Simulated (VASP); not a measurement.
# Ta2O5 (P1) in VASP: single point with PBEsol

Aim: the single point of Ta2O5 with PBEsol.

Program: VASP 6.6.1. These are calculated values, not measurements. Logs are shortened: lines on timing, memory, paths and dates and some standing lists are left out, and cuts for length are marked.

## 1. The cell of the first run

The typed cell holds 7 atoms: a = 3.721 Å, b = 3.794 Å, c = 5.978 Å, α = 107.95°, β = 116.24°, γ = 86.02°.

## 2. Single point, PBEsol (atoms moved at random and the cell strained at random)

File INCAR:

```
  PREC = Accurate
  ENCUT = 520
  EDIFF = 1E-6
  ISMEAR = 0
  SIGMA = 0.05
  LREAL = F
  LASPH = T
  NELM = 100
  ALGO = Normal
  ISIF = 2
  LWAVE = F
  LCHARG = T
  GGA = PS
  LELF = T
  LVHAR = T
  NBANDS = 35
```

File KPOINTS:

```
regular mesh
0
Gamma
  8 8 6
```

File POSCAR:

```
Ta2O5
1.0
    2.7154788734     -2.5250986764     -0.3046345214
    2.7705377498      2.5913455275     -0.0023278650
   -2.7740207678      0.2739169511      5.2884211667
Ta O
2 5
Direct
    0.2321360789      0.1498890904      0.2875932195
    0.8209387822      0.7254866631      0.7210601629
    0.6531789594      0.2532777506      0.6490172711
    0.2278042688      0.1127171464      0.9661156375
    0.3338922843      0.7441791788      0.5259691992
    0.8625587052      0.7467166688      0.0178329969
    0.7604899211      0.3767345020      0.3324115129
```

Potentials or basis: VASP PAW PBE potentials, release 64 (Ta_pv, O).

On the command line:

```console
cat potpaw_PBE.64/Ta_pv/POTCAR potpaw_PBE.64/O/POTCAR > POTCAR
mpirun -np 1 vasp_std > vasp.out
```

OUTCAR:

```text
PREC = Accurate
   ENCUT = 520
   EDIFF = 1E-6
   ISMEAR = 0
   LREAL = F
   LASPH = T
   NELM = 100
   ISIF = 2
   GGA = PS

 ion  position               nearest neighbor table
   1  0.232  0.150  0.288-   4 1.88   6 1.91   3 1.96   7 1.99   7 2.07   5 2.22   5 2.31   2 2.90
                             2 2.97   2 3.34
   2  0.821  0.725  0.721-   5 1.68   6 1.69   3 1.80   4 1.90   3 2.17   7 2.21   5 2.65   1 2.90
                             1 2.97   1 3.34
   3  0.653  0.253  0.649-   2 1.80   1 1.96   2 2.17
   4  0.228  0.113  0.966-   1 1.88   2 1.90
   5  0.334  0.744  0.526-   2 1.68   1 2.22   1 2.31   2 2.65
   6  0.863  0.747  0.018-   2 1.69   1 1.91
   7  0.760  0.377  0.332-   1 1.99   1 2.07   2 2.21

  LATTYP: Found a triclinic cell.
 ALAT       =     5.1256630874
 B/A-ratio  =     1.9009720736
 C/A-ratio  =     2.4527776313
 COS(alpha) =     0.0085962915
 COS(beta)  =     0.5189226497
 COS(gamma) =     0.8515725387

  Lattice vectors:

 A1 = (   0.0550588764,   5.1164442039,   0.3023066564)
 A2 = (   0.0515758584,   7.9817066825,   5.5883999581)
 A3 = (   2.8876215386,   7.0937089781,  -9.9699011556)

Analysis of symmetry for initial positions (statically):
=====================================================================
 Subroutine PRICEL returns:
 Original cell was already a primitive cell.

 Routine SETGRP: Setting up the symmetry group for a
 triclinic supercell.

 Subroutine GETGRP returns: Found  1 space group operations
 (whereof  1 operations were pure point group operations)
 out of a pool of  2 trial point group operations.

The static configuration has the point symmetry C_1 .

Analysis of symmetry for dynamics (positions and initial velocities):
=====================================================================
 Subroutine PRICEL returns:
 Original cell was already a primitive cell.

 Routine SETGRP: Setting up the symmetry group for a
 triclinic supercell.

 Subroutine GETGRP returns: Found  1 space group operations
 (whereof  1 operations were pure point group operations)
 out of a pool of  2 trial point group operations.

The dynamic configuration has the point symmetry C_1 .

 Subroutine INISYM returns: Found  1 space group operations
 (whereof  1 operations are pure point group operations),
 and found     1 'primitive' translations

----------------------------------------------------------------------------------------

                                     Primitive cell

  volume of cell :      71.7748

  direct lattice vectors                    reciprocal lattice vectors
     2.715478873 -2.525098676 -0.304634521     0.190941108 -0.204045268  0.110726063
     2.770537750  2.591345528 -0.002327865     0.184888520  0.188304658  0.087229202
    -2.774020768  0.273916951  5.288421167     0.011080367 -0.011670947  0.195509020

  length of vectors
     3.720584770  3.793541417  5.978095027     0.300588156  0.277941258  0.196170238

  position of ions in fractional coordinates (direct lattice)
     0.232136079  0.149889090  0.287593220
     0.820938782  0.725486663  0.721060163
     0.653178959  0.253277751  0.649017271
     0.227804269  0.112717146  0.966115638
     0.333892284  0.744179179  0.525969199
     0.862558705  0.746716669  0.017832997
     0.760489921  0.376734502  0.332411513

  ion indices of the primitive-cell ions
   primitive index   ion index
                 1           1
                 2           2
                 3           3
                 4           4
                 5           5
                 6           6
                 7           7

----------------------------------------------------------------------------------------

 KPOINTS: regular mesh

Automatic generation of k-mesh.
 Grid dimensions read from file:
 generate k-points for:    8    8    6

 Generating k-lattice:

  Cartesian coordinates                     Fractional coordinates (reciprocal lattice)
     0.023867639 -0.025505659  0.013840758     0.125000000 -0.000000000  0.000000000
     0.023111065  0.023538082  0.010903650     0.000000000  0.125000000 -0.000000000
     0.001846728 -0.001945158  0.032584837     0.000000000 -0.000000000  0.166666667

  Length of vectors
     0.037573519  0.034742657  0.032695040

  Shift w.r.t. Gamma in fractional coordinates (k-lattice)
     0.000000000  0.000000000  0.000000000

 Subroutine IBZKPT returns following result:
 ===========================================

 Found    196 irreducible k-points:

 Following reciprocal coordinates:
            Coordinates               Weight
  0.000000  0.000000  0.000000      1.000000
  0.125000 -0.000000  0.000000      2.000000
  0.250000 -0.000000  0.000000      2.000000
  0.375000  0.000000  0.000000      2.000000
  0.500000 -0.000000  0.000000      1.000000
  0.000000  0.125000  0.000000      2.000000
[... 16 lines left out ...]
  0.125000  0.375000  0.000000      2.000000
  0.250000  0.375000  0.000000      2.000000
 [... further k-points ...]
   k-points           NKPTS =    196   k-points in BZ     NKDIM =    196   number of bands    NBANDS=     35
   number of dos      NEDOS =    301   number of ions     NIONS =      7
   total plane-waves  NPLWV =  37632
   dimension x,y,z NGX =    28 NGY =   28 NGZ =   48
   dimension x,y,z NGXF=    56 NGYF=   56 NGZF=   96
   ions per type =               2   5
   NGX,Y,Z   is equivalent  to a cutoff of  12.51, 12.27, 13.35 a.u.
   NGXF,Y,Z  is equivalent  to a cutoff of  25.02, 24.54, 26.70 a.u.
 SYSTEM =  unknown system
   PREC   = accura    normal or accurate (medium, high low for compatibility)
   ISTART =      0    job   : 0-new  1-cont  2-samecut
   ICHARG =      2    charge: 1-file 2-atom 10-const
   ISPIN  =      1    spin polarized calculation?
   LNONCOLLINEAR =      F non collinear calculations
   LSORBIT =      F    spin-orbit coupling
   LASPH  =      T    aspherical Exc in radial PAW
   ENCUT  =  520.0 eV  38.22 Ry    6.18 a.u.   6.92  7.05 11.12*2*pi/ulx,y,z
   NELM   =    100;   NELMIN=  2; NELMDL= -5     # of ELM steps
   EDIFF  = 0.1E-05   stopping-criterion for ELM
   LREAL  =      F    real-space projection
   EDIFFG = 0.1E-04   stopping-criterion for IOM
   NSW    =      0    number of steps for IOM
   IBRION =     -1    ionic relax: 0-MD 1-quasi-New 2-CG
   NFREE  =      0    steps in history (QN), initial steepest desc. (CG)
   ISIF   =      2    stress and relaxation
   ISYM   =      2    0-nonsym 1-usesym 2-fastsym
   POTIM  = 0.5000    time-step for ionic-motion
   TEBEG  =    0.0;   TEEND  =   0.0 temperature during run
   PSTRESS=    0.0 pullay stress
   NELECT =      52.0000    total number of electrons
   NUPDOWN=      -1.0000    fix difference up-down
   EMIN   =  10.00;   EMAX   =-10.00  energy-range for DOS
   EFERMI =   0.00;   METHOD = LEGACY
   ISMEAR =     0;   SIGMA  =   0.05  broadening in eV -4-tet -1-fermi 0-gaus
   EFERMI_NEDOS =   21; number of points for ismear=-14 and -15
   IALGO  =     38    algorithm
   IMIX   =      4    mixing-type and parameters
     AMIX     =   0.40;   BMIX     =  1.00
     AMIX_MAG =   1.60;   BMIX_MAG =  1.00
  volume/ion in A,a.u.               =      10.25        69.19
  Fermi-wavevector in a.u.,A,eV,Ry     =   1.470343  2.778545 29.414539  2.161908
  Thomas-Fermi vector in A             =   2.585611
   LORBIT       =      0    0 simple, 1 ext, 2 COOP (PROOUT), +10 PAW based schemes
   GGA     = PS    functional components
   LHFCALC =     F    Hartree Fock is set to
   AEXX    =    0.0000 exact exchange contribution
   IVDW    =     0    specifies the selected vdW correction
   LEPSILON=     F    determine dielectric tensor
   LRPA    =     F    only Hartree local field effects (RPA)
 non-spin polarized calculation
 Gauss-broadening in eV      SIGMA  =   0.05
  energy-cutoff  :      520.00
  volume of cell :       71.77
 maximum number of plane-waves:      1955
   NGX = 13   NGY = 15   NGZ = 23

 number of electron      51.9999995 magnetization

 Free energy of the ion-electron system (eV)
  ---------------------------------------------------
  ext. energy  EPLUGINS =         0.00000000
  ---------------------------------------------------
  free energy    TOTEN  =       -63.85984990 eV

  energy without entropy =      -63.85984990  energy(sigma->0) =      -63.85984990

 E-fermi :   4.5312     XC(G=0): -12.0266

 val. band max:        4.2076902895   @ k =  -0.3750  -0.2500   0.3333
 cond. band min:       6.0310680561   @ k =   0.5000  -0.0000   0.0000
 fundamental gap:      1.8233777665
 Fermi energy:         4.5311656791

 k-point     1 :       0.0000    0.0000    0.0000
  band No.  band energies     occupation
      1     -31.3118      2.00000
      2     -30.7375      2.00000
      3     -30.5692      2.00000
      4     -30.3627      2.00000
      5     -30.2406      2.00000
      6     -29.8325      2.00000
[... 27 lines left out ...]
     34      11.6046      0.00000
     35      12.5356      0.00000

 k-point     2 :       0.1250   -0.0000    0.0000
  band No.  band energies     occupation
      1     -31.2790      2.00000
      2     -30.7375      2.00000
      3     -30.5871      2.00000
      4     -30.4030      2.00000
      5     -30.2363      2.00000
      6     -29.8454      2.00000
[... 27 lines left out ...]
     34      11.5611      0.00000
     35      12.4855      0.00000

 k-point     3 :       0.2500   -0.0000    0.0000
  band No.  band energies     occupation
      1     -31.1866      2.00000
      2     -30.7381      2.00000
      3     -30.6349      2.00000
      4     -30.5015      2.00000
      5     -30.2325      2.00000
      6     -29.8758      2.00000
[... 27 lines left out ...]
     34      11.6117      0.00000
     35      12.4003      0.00000
[... 723 lines left out ...]
 k-point    23 :       0.1250    0.3750    0.0000
  band No.  band energies     occupation
      1     -30.9616      2.00000
      2     -30.9007      2.00000
      3     -30.6669      2.00000
      4     -30.5249      2.00000
      5     -30.1963      2.00000
      6     -30.0316      2.00000
[... 27 lines left out ...]
     34      11.7861      0.00000
     35      13.0356      0.00000

 k-point    24 :       0.2500    0.3750    0.0000
  band No.  band energies     occupation
      1     -31.0449      2.00000
      2     -30.8269      2.00000
      3     -30.6923      2.00000
      4     -30.5516      2.00000
      5     -30.2262      2.00000
      6     -29.9959      2.00000
[... 27 lines left out ...]
     34      11.6884      0.00000
     35      12.9425      0.00000

 [... further k-points ...]
[... 5 lines left out ...]
  --------------------------------------------------------------------------------------
  -------------------------------------------------------------------------------------
  Total       34.4314557     15.8317600     31.2766907     -0.5618931     -8.2171835      9.6095489
  in kB      768.5884218    353.4008997    698.1668917    -12.5427332   -183.4262287    214.5069921
  external PRESSURE =     606.7187377 kB  Pullay stress =       0.0000000 kB

 VOLUME and BASIS-vectors are now :
 -----------------------------------------------------------------------------
  energy-cutoff  :      520.00
  volume of cell :       71.77
      direct lattice vectors                 reciprocal lattice vectors
     2.715478873 -2.525098676 -0.304634521     0.190941108 -0.204045268  0.110726063
     2.770537750  2.591345528 -0.002327865     0.184888520  0.188304658  0.087229202
    -2.774020768  0.273916951  5.288421167     0.011080367 -0.011670947  0.195509020

 POSITION                                       TOTAL-FORCE (eV/Angst)
 -----------------------------------------------------------------------------------
      0.24784     -0.11898      1.44985        -0.056855      1.647593      0.752531
      2.23899      0.00455      3.56149        12.609149     -5.047105     -3.132963
      0.67502     -0.81523      3.23271        -3.916905     -3.943940     -0.128786
     -1.74914     -0.01850      5.03957         2.941478     -0.125462      0.043234
      1.50940      1.22939      2.67810        -5.491829      8.672347     -7.131945
      4.36160     -0.23816     -0.17020        -6.379405      0.203092      8.957053
      2.18674     -0.85301      1.52538         0.294368     -1.406526      0.640876
 -----------------------------------------------------------------------------------
    total drift:                               -0.000008     -0.000268     -0.000550

  FREE ENERGIE OF THE ION-ELECTRON SYSTEM (eV)
  ---------------------------------------------------
  free  energy   TOTEN  =       -63.8598498956 eV

  energy  without entropy=      -63.8598498956  energy(sigma->0) =      -63.85984990
```

Wall time 4.5 min (1 thread of Intel Xeon Platinum 8488C (Sapphire Rapids), shared host); peak memory 0.46 GiB.

What came out:

- Free energy: -63.8598 eV
- Pressure: 60.7 GPa
- Largest force: 13.938 eV/Å
- Band gap on the k mesh: 1.82 eV (least direct gap 1.95 eV)

Forces on the atoms (eV/Å):
```
Ta  -0.057  1.648  0.753
Ta  12.609 -5.047 -3.133
O   -3.917 -3.944 -0.129
O    2.941 -0.125  0.043
O   -5.492  8.672 -7.132
O   -6.379  0.203  8.957
O    0.294 -1.407  0.641
```

Stress tensor (GPa, compression positive):
```
 76.86  -1.25  21.45
 -1.25  35.34 -18.34
 21.45 -18.34  69.82
```

Caveat: the cell differs from its parent crystal (atoms moved at random and the cell strained at random); the cell stands under pressure; the PAW data sets were made with another functional, which shifts forces and pressure a little; spin-orbit coupling is left out, which moves the levels of the heavy elements. A k mesh can miss the band edges.
